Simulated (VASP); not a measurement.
# SrCo2P2: pressure against volume scale, fitted and tested on a withheld row

System: SrCo2P2, 2 Sr, 4 Co and 4 P in the cell, space group Fmmm. From the study “SrCo2P2 with PBEsol + U: from relaxation to properties”.

Method: PBEsol, DFT+U (Co d 4 eV), spin-polarised from an antiferromagnetic start; plane waves and PAW (Sr_sv, Co, P) (VASP 6.6.1). Settings shared by all rows: PAW datasets (Sr_sv, Co, P), PAW release PBE 64, 6×6×6 k-mesh, ENCUT 400 eV, ISMEAR 0, SIGMA 0.05 eV, starting moments 0 0 0.951 -0.951 0.951 -0.951 0 0 0 0 μB. Each value belongs to the state of the run that gave it; which state is the ground state of this level was not settled, though the lowest energy at equal settings points to it. Spin-orbit coupling is left out; it would split some degenerate bands. Only a few collinear orders were tried, on the cell as listed. No search among competing phases was made, and a listed structure need not be the one stable at ambient conditions. All values are for a static lattice at zero temperature.

The table, with one value held back:

| volume scale | pressure (GPa) |
| --- | --- |
| 0.94 | ? |
| 0.96 | 4.80 |
| 0.98 | 2.29 |
| 1 | 0.07 |
| 1.02 | -1.86 |
| 1.04 | -3.55 |
| 1.06 | -5.04 |

Q: What pressure should the row at volume scale = 0.94 hold? Fit a suitable law to the other rows.

**Law.** The bulk modulus is B = −dP/d ln V, and it changes with volume, so the pressure is fitted as a parabola in u = ln(V/1). In symbols, P = c0 + c1 u + c2 u², with pressure in GPa.

**Fit.** Least squares on 6 rows gives c0 = 0.08261, c1 = -103.988 and c2 = 279.108.

| volume scale | u | computed | fit | computed − fit |
| --- | --- | --- | --- | --- |
| 0.96 | -0.040822 | 4.80 | 4.793 | 0.007 |
| 0.98 | -0.020203 | 2.29 | 2.297 | -0.007 |
| 1 | 0 | 0.07 | 0.083 | -0.013 |
| 1.02 | 0.019803 | -1.86 | -1.867 | 0.007 |
| 1.04 | 0.039221 | -3.55 | -3.567 | 0.017 |
| 1.06 | 0.058269 | -5.04 | -5.029 | -0.011 |

At V = 1, where u = 0, the slope gives B = −dP/d ln V = 104 GPa. The fit crosses zero pressure at u = 8.0e-4, V = 1.001.

Shape and fractional positions are held, so this modulus can lie above that of a cell free to relax.

**Prediction.** At volume scale = 0.94, u = -0.061875, so the law predicts 7.585 GPa. The computed value is 7.66 GPa, 0.075 above the prediction (1.0 % of it). The row lies beyond the fitted rows, so this is an extrapolation. The miss is 6.8 times the rms residual of the fit, 0.011.

Wall times in the study that this comes from, which may hold more runs than are used here (VASP, SCF, PBEsol+U, spin-polarised, SrCo2P2, 10 atoms, k-mesh 6×6×6, cutoff 400 eV): 7 runs, 2.4 to 3.1 min each, on 8 MPI ranks of Intel Xeon 6975P-C (Granite Rapids), shared host.

[Hosts, paths, dates, database ids (printed as entryN), source tags and the programs' standing remarks are cut or masked in the printed files.]

[A measured line is paired with the nearest computed mode of its activity, which favours agreement.]

[In band tables of VASP the shares of atoms and orbitals are scaled to a sum of 1 inside the atoms' spheres.]
